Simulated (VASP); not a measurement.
# The (1 0 0) face of GaNi: what the settings do to the level below the vacuum, part 2 of 2

Wanted: the error that each setting leaves in the work function or ionisation potential of the (1 0 0) face of GaNi. The start is a cell from a database of measured crystal structures.

VASP 6.6.1, plane waves and PAW; the level of theory is named at each step.

So far, highest filled level below the vacuum (eV): step 2 (the base run) 4.45; step 11 (a lower cutoff, ENCUT 270) 4.51; step 12 (a lower cutoff, ENCUT 360) 4.46; step 13 (another smearing width, SIGMA 0.02) 4.46; step 14 (another smearing width, SIGMA 0.4) 4.40.

The database entry behind the starting cell differs from later determinations by our own check (about 0.2 % long), so it need not match the best structure at ambient conditions.

## (16) Another level, functional LDA (continued)

The PAW data sets were made with PBE, though LDA sets exist; this is a small mismatch.

Numbers from this step:

| Item | Value |
| --- | --- |
| electronic cycles | 30 |
| free energy (TOTEN) | -35.59 eV |
| energy at zero smearing | -35.59 eV |
| Fermi energy | 1.065 eV |
| vacuum levels | 5.723, 5.723 eV |
| work functions of the upper and lower face | 4.658, 4.658 eV |
| highest filled level below the vacuum | 4.658 eV |

Force by atom:

| atom | x (eV/Å) | y (eV/Å) | z (eV/Å) | size |
| --- | --- | --- | --- | --- |
| Ga1 | 0.000 | 0.000 | 0.173 | 0.173 |
| Ga2 | 0.000 | 0.000 | -0.037 | 0.037 |
| Ga3 | 0.000 | 0.000 | 0.037 | 0.037 |
| Ga4 | 0.000 | 0.000 | -0.173 | 0.173 |
| Ni5 | 0.000 | 0.000 | 0.135 | 0.135 |
| Ni6 | 0.000 | 0.000 | 0.000 | 0.000 |
| Ni7 | 0.000 | 0.000 | -0.135 | 0.135 |

Against the base run its depth below the vacuum changes by +0.21 eV.

## (17) Another level, functional PBE

This step: PBE, spin-polarised from a ferromagnetic start; plane waves and PAW (Ga_d, Ni_pv) (VASP 6.6.1).

INCAR

```
SYSTEM = Ga4Ni3
PREC = Normal
ENCUT = 450
EDIFF = 1E-06
NELM = 120
ISMEAR = 0
SIGMA = 0.05
LREAL = .FALSE.
ALGO = Normal
GGA = PE
NBANDS = 65
ISPIN = 2
MAGMOM = 0 0 0 0 1 1 1
LMAXMIX = 4
LORBIT = 11
LWAVE = .FALSE.
LCHARG = .FALSE.
KPAR = 4
IDIPOL = 3
LDIPOL = .TRUE.
DIPOL = 0.5 0.5 0.5
LVHAR = .TRUE.
LVACPOTAV = .TRUE.
```

POSCAR

```
Ga4Ni3
1.0
    2.8860000000      0.0000000000      0.0000000000
    0.0000000000      2.8860000000      0.0000000000
    0.0000000000      0.0000000000     23.6580000000
Ga Ni
4 3
Direct
    0.0000000000      0.0000000000      0.3170175000
    0.0000000000      0.0000000000      0.4390058300
    0.0000000000      0.0000000000      0.5609941700
    0.0000000000      0.0000000000      0.6829825000
    0.5000000000      0.5000000000      0.3780116700
    0.5000000000      0.5000000000      0.5000000000
    0.5000000000      0.5000000000      0.6219883300
```

KPOINTS

```
Automatic mesh
0
Gamma
9 9 1
0 0 0
```

The projector-augmented-wave data sets are Ga_d and Ni_pv (PBE family, release 64).

Command:

```
mpirun -np 4 vasp_std
```

Elapsed: 47 s, on 4 MPI ranks of Intel Xeon 6975P-C (Granite Rapids), shared host; peak memory 1.4 GiB.

Against the base run its depth below the vacuum changes by -0.08 eV.

## (18) Another level, functional RPBE

This step: RPBE, spin-polarised from a ferromagnetic start; plane waves and PAW (Ga_d, Ni_pv) (VASP 6.6.1).

INCAR: that of step 17 with these lines changed.

```diff
@@ -9,3 +9,3 @@
 ALGO = Normal
-GGA = PE
+GGA = RP
 NBANDS = 65
```

POSCAR is that of step 17.

KPOINTS is that of step 17.

Command:

```
mpirun -np 4 vasp_std
```

The job ended after 47 s (4 MPI ranks; peak memory 1.4 GiB; 3.1 min of CPU time).

Against the base run its depth below the vacuum changes by -0.21 eV.

## (19) Another level, functional optB88-vdW

This step: optB88-vdW, spin-polarised from a ferromagnetic start; plane waves and PAW (Ga_d, Ni_pv) (VASP 6.6.1).

INCAR: that of step 18 with these lines changed.

```diff
@@ -9,3 +9,8 @@
 ALGO = Normal
-GGA = RP
+GGA = BO
+AGGAC = 0
+LUSE_VDW = .TRUE.
+PARAM1 = 0.1833333333
+PARAM2 = 0.22
+LASPH = .TRUE.
 NBANDS = 65
```

POSCAR is that of step 18.

KPOINTS is that of step 18.

Command:

```
mpirun -np 4 vasp_std
```

It took 6.2 min on 4 MPI ranks; peak memory 2.2 GiB.

The electronic loop did not meet EDIFF within NELM cycles, so this run is left out of the comparison.

## (20) Another level, functional r2SCAN

This step: r2SCAN, spin-polarised from a ferromagnetic start; plane waves and PAW (Ga_d, Ni_pv) (VASP 6.6.1).

INCAR: that of step 19 with these lines changed.

```diff
@@ -9,7 +9,3 @@
 ALGO = Normal
-GGA = BO
-AGGAC = 0
-LUSE_VDW = .TRUE.
-PARAM1 = 0.1833333333
-PARAM2 = 0.22
+METAGGA = R2SCAN
 LASPH = .TRUE.
```

POSCAR is that of step 19.

KPOINTS is that of step 19.

Command:

```
mpirun -np 4 vasp_std
```

Wall time 7.1 min (4 MPI ranks); peak memory 1.4 GiB.

The electronic loop did not meet EDIFF within NELM cycles, so this run is left out of the comparison.

## (21) All runs together

This step: slab, study of settings, base PBEsol; plane waves and PAW (VASP 6.6.1).

Derived from the runs above.

Numbers from this step:

| Quantity | Value |
| --- | --- |
| highest filled level below the vacuum | 4.451 eV |

Energies of other functionals are not comparable and are left out. All runs:

| change from the base run | level below the vacuum (eV) | shift (eV) | energy change (meV/atom) | core seconds |
| --- | --- | --- | --- | --- |
| base | 4.451 | 0 | 0 | 188 |
| mesh 3 x 3 | 4.24 | -0.211 | 105.9 | 48.8 |
| mesh 6 x 6 | 4.335 | -0.115 | 7 | 148 |
| mesh 12 x 12 | 4.38 | -0.071 | 0.5 | 304 |
| vacuum 5 A | - | - | -7.6 | 75.2 |
| vacuum 8 A | - | - | -0.3 | 104 |
| vacuum 24 A | 4.451 | 0 | 0.1 | 304 |
| cutoff 270 eV | 4.505 | 0.054 | 567.1 | 84 |
| cutoff 360 eV | 4.456 | 0.005 | 16.8 | 140 |
| smearing 0.02 eV | 4.463 | 0.012 | 0 | 200 |
| smearing 0.4 eV | 4.401 | -0.05 | -1.1 | 180 |
| LDA | 4.658 | 0.207 | - | 164 |
| PBE | 4.37 | -0.08 | - | 188 |
| RPBE | 4.24 | -0.21 | - | 188 |

## (22) Outcome

```yaml
highest_filled_level_below_the_vacuum: 4.45 eV
```

The base run puts the highest filled level 4.45 eV below the vacuum at the upper face. Among the meshes tried the largest shift is -0.21 eV (mesh 3 x 3, at 0.26 times the cost). The vacuum widths shift it by about 0.01 eV or less. Among the lower cutoffs the largest shift is 0.05 eV (cutoff 270 eV, at 0.45 times the cost). Among the smearing widths the largest shift is -0.05 eV (smearing 0.4 eV, at 0.96 times the cost). With vacuum 5 A and vacuum 8 A the program printed no vacuum level, so no level is given there, and the line on vacuum widths holds for the others alone. The densest mesh still moves the level by -0.07 eV, so the base mesh is converged no better than that. The functionals span 0.42 eV, from RPBE to LDA. Where the program printed no vacuum level, the number is read from the planar average about a third of the way across the gap. The program warns that it found no field-free region at its default tolerance, also in runs whose level could not be checked against a flat part of the potential; that adds doubt to those levels. The thickness of the slab was not varied, and the small cell can't reconstruct. Costs come from a shared host, and the base run also writes a finer density of states, so small ratios mean little. All runs hold the atoms as cut and share one family of PAW data sets, so relaxation and each functional's own lattice are left out. LASPH is on in the runs with optB88-vdW and r2SCAN and off in those with LDA, PBE, PBEsol and RPBE, so these rows differ in more than the functional.

[Lines on the potential files, build, host, timing and source positions are cut from VASP's logs without a mark.]

[Logs are printed without paths, hosts, clocks, repeated set-up lines and the standing remarks that a program may print on its own settings, such as how far it seeks lower states.]

[Hosts, paths, dates, database ids (printed as entryN), source tags and the programs' standing remarks are cut or masked in the printed files.]

[In band tables of VASP the shares of atoms and orbitals are scaled to a sum of 1 inside the atoms' spheres.]

[Runs that stopped without an error message from VASP are left out.]
